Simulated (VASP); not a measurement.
# TaAu in VASP: work function with PBE

Aim: the work function of TaAu with PBE.

Everything below comes from runs of VASP 6.6.1. Logs are shortened: lines on timing, memory, paths and dates and some standing lists are left out, and cuts for length are marked.

## 1. The undisturbed slab

The cell holds a slab with vacuum, 6 atoms: a = 2.914 Å, b = 2.914 Å, c = 25.247 Å, α = 90.00°, β = 90.00°, γ = 90.00°.

## 2. Work function, PBE (the (0 0 1) slab of TaAu, cut from the database cell, not relaxed)

Input file INCAR:

```
SYSTEM = TaAu
PREC = Accurate
ENCUT = 520
EDIFF = 1E-6
ISMEAR = 0
SIGMA = 0.05
LREAL = .FALSE.
LASPH = .TRUE.
NELM = 60
ALGO = Normal
ISIF = 2
LWAVE = .FALSE.
LCHARG = .TRUE.
LDIPOL = .TRUE.
IDIPOL = 3
DIPOL = 0.5 0.5 0.500
GGA = PE
LELF = .TRUE.
LVHAR = .TRUE.
LVACPOTAV = .TRUE.
```

Input file KPOINTS:

```
regular mesh
0
G
  9 9 1
  0 0 0
```

Input file POSCAR:

```
TaAu
1.0
    2.9136429400      0.0000000000      0.0000000000
    0.0000000000      2.9136429400      0.0000000000
    0.0000000000      0.0000000000     25.2466412000
Ta Au
3 3
Direct
    0.5000000000      0.5000000000      0.2970692196
    0.5000000000      0.5000000000      0.4594138439
    0.5000000000      0.5000000000      0.6217584682
    0.0000000000      0.0000000000      0.3782415318
    0.0000000000      0.0000000000      0.5405861561
    0.0000000000      0.0000000000      0.7029307804
```

Potentials or basis: VASP PAW PBE potentials, release 64 (Ta_pv, Au).

On the command line:

```bash
cat potpaw_PBE.64/Ta_pv/POTCAR potpaw_PBE.64/Au/POTCAR > POTCAR
mpirun -np 1 vasp_std > vasp.out
```

OUTCAR:

```text
SYSTEM = TaAu
   PREC = Accurate
   ENCUT = 520
   EDIFF = 1E-6
   ISMEAR = 0
   LREAL = .FALSE.
   LASPH = .TRUE.
   NELM = 60
   ISIF = 2
   GGA = PE

 ion  position               nearest neighbor table
   1  0.500  0.500  0.297-   4 2.91   4 2.91   4 2.91   4 2.91
   2  0.500  0.500  0.459-   4 2.91   4 2.91   4 2.91   4 2.91   5 2.91   5 2.91   5 2.91   5 2.91

   3  0.500  0.500  0.622-   5 2.91   5 2.91   5 2.91   5 2.91   6 2.91   6 2.91   6 2.91   6 2.91

   4  0.000  0.000  0.378-   2 2.91   2 2.91   2 2.91   2 2.91   1 2.91   1 2.91   1 2.91   1 2.91

   5  0.000  0.000  0.541-   3 2.91   3 2.91   3 2.91   3 2.91   2 2.91   2 2.91   2 2.91   2 2.91

   6  0.000  0.000  0.703-   3 2.91   3 2.91   3 2.91   3 2.91

  LATTYP: Found a simple tetragonal cell.
 ALAT       =     2.9136429400
 C/A-ratio  =     8.6649743019

  Lattice vectors:

 A1 = (   2.9136429400,   0.0000000000,   0.0000000000)
 A2 = (   0.0000000000,   2.9136429400,   0.0000000000)
 A3 = (   0.0000000000,   0.0000000000,  25.2466412000)

Analysis of symmetry for initial positions (statically):
=====================================================================
 Subroutine PRICEL returns:
 Original cell was already a primitive cell.

 Routine SETGRP: Setting up the symmetry group for a
 simple tetragonal supercell.

 Subroutine GETGRP returns: Found  8 space group operations
 (whereof  8 operations were pure point group operations)
 out of a pool of 16 trial point group operations.

The static configuration has the point symmetry C_4v.

Analysis of symmetry for dynamics (positions and initial velocities):
=====================================================================
 Subroutine PRICEL returns:
 Original cell was already a primitive cell.

 Routine SETGRP: Setting up the symmetry group for a
 simple tetragonal supercell.

 Subroutine GETGRP returns: Found  8 space group operations
 (whereof  8 operations were pure point group operations)
 out of a pool of 16 trial point group operations.

The dynamic configuration has the point symmetry C_4v.

 Subroutine INISYM returns: Found  8 space group operations
 (whereof  8 operations are pure point group operations),
 and found     1 'primitive' translations

----------------------------------------------------------------------------------------

                                     Primitive cell

  volume of cell :     214.3267

  direct lattice vectors                    reciprocal lattice vectors
     2.913642940  0.000000000  0.000000000     0.343212954  0.000000000  0.000000000
     0.000000000  2.913642940  0.000000000     0.000000000  0.343212954  0.000000000
     0.000000000  0.000000000 25.246641200     0.000000000  0.000000000  0.039609229

  length of vectors
     2.913642940  2.913642940 25.246641200     0.343212954  0.343212954  0.039609229

  position of ions in fractional coordinates (direct lattice)
     0.500000000  0.500000000  0.297069220
     0.500000000  0.500000000  0.459413844
     0.500000000  0.500000000  0.621758468
     0.000000000  0.000000000  0.378241532
     0.000000000  0.000000000  0.540586156
     0.000000000  0.000000000  0.702930780

  ion indices of the primitive-cell ions
   primitive index   ion index
                 1           1
                 2           2
                 3           3
                 4           4
                 5           5
                 6           6

----------------------------------------------------------------------------------------

 KPOINTS: regular mesh

Automatic generation of k-mesh.
 Grid dimensions read from file:
 generate k-points for:    9    9    1

 Generating k-lattice:

  Cartesian coordinates                     Fractional coordinates (reciprocal lattice)
     0.038134773  0.000000000  0.000000000     0.111111111  0.000000000  0.000000000
     0.000000000  0.038134773  0.000000000     0.000000000  0.111111111  0.000000000
     0.000000000  0.000000000  0.039609229     0.000000000  0.000000000  1.000000000

  Length of vectors
     0.038134773  0.038134773  0.039609229

  Shift w.r.t. Gamma in fractional coordinates (k-lattice)
     0.000000000  0.000000000  0.000000000

 Subroutine IBZKPT returns following result:
 ===========================================

 Found     15 irreducible k-points:

 Following reciprocal coordinates:
            Coordinates               Weight
  0.000000  0.000000  0.000000      1.000000
  0.111111  0.000000  0.000000      4.000000
  0.222222  0.000000  0.000000      4.000000
  0.333333  0.000000  0.000000      4.000000
  0.444444  0.000000  0.000000      4.000000
  0.111111  0.111111  0.000000      4.000000
  0.222222  0.111111  0.000000      8.000000
  0.333333  0.111111  0.000000      8.000000
  0.444444  0.111111  0.000000      8.000000
  0.222222  0.222222  0.000000      4.000000
  0.333333  0.222222  0.000000      8.000000
  0.444444  0.222222  0.000000      8.000000
  0.333333  0.333333  0.000000      4.000000
  0.444444  0.333333  0.000000      8.000000
  0.444444  0.444444  0.000000      4.000000
   k-points           NKPTS =     15   k-points in BZ     NKDIM =     15   number of bands    NBANDS=     39
   number of dos      NEDOS =    301   number of ions     NIONS =      6
   total plane-waves  NPLWV = 110592
   dimension x,y,z NGX =    24 NGY =   24 NGZ =  192
   dimension x,y,z NGXF=    48 NGYF=   48 NGZF=  384
   ions per type =               3   3
   NGX,Y,Z   is equivalent  to a cutoff of  13.69, 13.69, 12.64 a.u.
   NGXF,Y,Z  is equivalent  to a cutoff of  27.39, 27.39, 25.29 a.u.
 SYSTEM =  TaAu
   PREC   = accura    normal or accurate (medium, high low for compatibility)
   ISTART =      0    job   : 0-new  1-cont  2-samecut
   ICHARG =      2    charge: 1-file 2-atom 10-const
   ISPIN  =      1    spin polarized calculation?
   LNONCOLLINEAR =      F non collinear calculations
   LSORBIT =      F    spin-orbit coupling
   LASPH  =      T    aspherical Exc in radial PAW
   ENCUT  =  520.0 eV  38.22 Ry    6.18 a.u.   5.42  5.42 46.94*2*pi/ulx,y,z
   NELM   =     60;   NELMIN=  2; NELMDL= -5     # of ELM steps
   EDIFF  = 0.1E-05   stopping-criterion for ELM
   LREAL  =      F    real-space projection
   EDIFFG = 0.1E-04   stopping-criterion for IOM
   NSW    =      0    number of steps for IOM
   IBRION =     -1    ionic relax: 0-MD 1-quasi-New 2-CG
   NFREE  =      0    steps in history (QN), initial steepest desc. (CG)
   ISIF   =      2    stress and relaxation
   ISYM   =      2    0-nonsym 1-usesym 2-fastsym
   POTIM  = 0.5000    time-step for ionic-motion
   TEBEG  =    0.0;   TEEND  =   0.0 temperature during run
   PSTRESS=    0.0 pullay stress
   NELECT =      66.0000    total number of electrons
   NUPDOWN=      -1.0000    fix difference up-down
   EMIN   =  10.00;   EMAX   =-10.00  energy-range for DOS
   EFERMI =   0.00;   METHOD = LEGACY
   ISMEAR =     0;   SIGMA  =   0.05  broadening in eV -4-tet -1-fermi 0-gaus
   EFERMI_NEDOS =   21; number of points for ismear=-14 and -15
   IALGO  =     38    algorithm
   IMIX   =      4    mixing-type and parameters
     AMIX     =   0.40;   BMIX     =  1.00
     AMIX_MAG =   1.60;   BMIX_MAG =  1.00
  volume/ion in A,a.u.               =      35.72       241.06
  Fermi-wavevector in a.u.,A,eV,Ry     =   1.105514  2.089118 16.628498  1.222160
  Thomas-Fermi vector in A             =   2.242002
   LORBIT       =      0    0 simple, 1 ext, 2 COOP (PROOUT), +10 PAW based schemes
   GGA     = PE    functional components
   LHFCALC =     F    Hartree Fock is set to
   AEXX    =    0.0000 exact exchange contribution
   IVDW    =     0    specifies the selected vdW correction
   LEPSILON=     F    determine dielectric tensor
   LRPA    =     F    only Hartree local field effects (RPA)
 non-spin polarized calculation
 Gauss-broadening in eV      SIGMA  =   0.05
  energy-cutoff  :      520.00
  volume of cell :      214.33
 maximum number of plane-waves:      5861
 NGX is ok and might be reduce to    24
   NGX = 11   NGY = 11   NGZ = 93

 dipolmoment           0.000000      0.000000      0.167245 electrons x Angstroem

 number of electron      66.0000004 magnetization

 dipolmoment           0.000000      0.000000     -0.024162 electrons x Angstroem

 Free energy of the ion-electron system (eV)
  ---------------------------------------------------
  ext. energy  EPLUGINS =         0.00000000
  ---------------------------------------------------
  free energy    TOTEN  =       -43.10042436 eV

  energy without entropy =      -43.09231364  energy(sigma->0) =      -43.09636900

 E-fermi :   1.6544     XC(G=0):  -7.0273

 val. band max:        1.6354998885   @ k =   0.3333   0.2222   0.0000
 cond. band min:       1.6873275577   @ k =   0.2222   0.2222   0.0000
 fundamental gap:      0.0518276692
 Fermi energy:         1.6544449382

 k-point     1 :       0.0000    0.0000    0.0000
  band No.  band energies     occupation
      1     -33.4052      2.00000
      2     -33.3883      2.00000
      3     -33.3473      2.00000
      4     -32.7685      2.00000
      5     -32.7685      2.00000
      6     -32.7226      2.00000
[... 31 lines left out ...]
     38       3.7001      0.00000
     39       3.7001      0.00000

 k-point     2 :       0.1111    0.0000    0.0000
  band No.  band energies     occupation
      1     -33.3956      2.00000
      2     -33.3798      2.00000
      3     -33.3391      2.00000
      4     -32.8504      2.00000
      5     -32.8044      2.00000
      6     -32.7616      2.00000
[... 535 lines left out ...]
     38       3.9218      0.00000
     39       4.3456      0.00000

 k-point    15 :       0.4444    0.4444    0.0000
  band No.  band energies     occupation
      1     -33.3368      2.00000
      2     -33.3350      2.00000
      3     -33.2904      2.00000
      4     -33.2885      2.00000
      5     -33.2584      2.00000
      6     -33.2471      2.00000
[... 31 lines left out ...]
     38       4.4505      0.00000
     39       5.5912      0.00000

------------------------ aborting loop because EDIFF is reached ----------------------------------------

  FORCE on cell =-STRESS in cart. coord.  units (eV):
  Direction    XX          YY          ZZ          XY          YZ          ZX
  --------------------------------------------------------------------------------------
  -------------------------------------------------------------------------------------
  Total       -2.6466494     -2.6466494      0.2588201      0.0000000      0.0000000      0.0000000
  in kB      -19.7847574    -19.7847574      1.9347832      0.0000000      0.0000000      0.0000000
  external PRESSURE =     -12.5449106 kB  Pullay stress =       0.0000000 kB

 VOLUME and BASIS-vectors are now :
 -----------------------------------------------------------------------------
  energy-cutoff  :      520.00
  volume of cell :      214.33
      direct lattice vectors                 reciprocal lattice vectors
     2.913642940  0.000000000  0.000000000     0.343212954  0.000000000  0.000000000
     0.000000000  2.913642940  0.000000000     0.000000000  0.343212954  0.000000000
     0.000000000  0.000000000 25.246641200     0.000000000  0.000000000  0.039609229

 POSITION                                       TOTAL-FORCE (eV/Angst)
 -----------------------------------------------------------------------------------
      1.45682      1.45682      7.50000        -0.000000      0.000000     -0.133359
      1.45682      1.45682     11.59866        -0.000000     -0.000000     -0.023199
      1.45682      1.45682     15.69731         0.000000     -0.000000      0.734218
      0.00000      0.00000      9.54933        -0.000000     -0.000000     -0.017791
      0.00000      0.00000     13.64798         0.000000     -0.000000     -0.040788
      0.00000      0.00000     17.74664        -0.000000     -0.000000     -0.519081
 -----------------------------------------------------------------------------------
    total drift:                                0.000000      0.000000      0.000201

  FREE ENERGIE OF THE ION-ELECTRON SYSTEM (eV)
  ---------------------------------------------------
  free  energy   TOTEN  =       -43.1004243563 eV

  energy  without entropy=      -43.0923136436  energy(sigma->0) =      -43.09636900

 vacuum level on the upper side and lower side of the slab         6.116         6.631
```

It took 3.3 min on 1 thread of AMD EPYC 9R45 (Zen 5), shared host; peak memory 0.34 GiB.

Results:

```yaml
Free_energy: -43.1004 eV
Largest_force: 0.734 eV/Å
Band_gap_on_the_k_mesh: none (metal or under the smearing width)
Work_function_of_the_upper_face: 4.46 eV
Work_function_of_the_lower_face: 4.98 eV
```

Forces in eV/Å, atoms in the order of the input:
```
Ta   0.000  0.000 -0.133
Ta   0.000  0.000 -0.023
Ta   0.000  0.000  0.734
Au   0.000  0.000 -0.018
Au   0.000  0.000 -0.041
Au   0.000  0.000 -0.519
```

Levels at points of the mesh, in eV from the Fermi level:
| k point | band 31 | band 32 | band 33 | band 34 | band 35 | band 36 |
| --- | --- | --- | --- | --- | --- | --- |
| (0.00, 0.00, 0.00) | -2.01 | -1.78 | -1.15 | -0.23 | 0.39 | 0.91 |

Spin-orbit coupling is left out, which matters for the levels of Au, Ta.
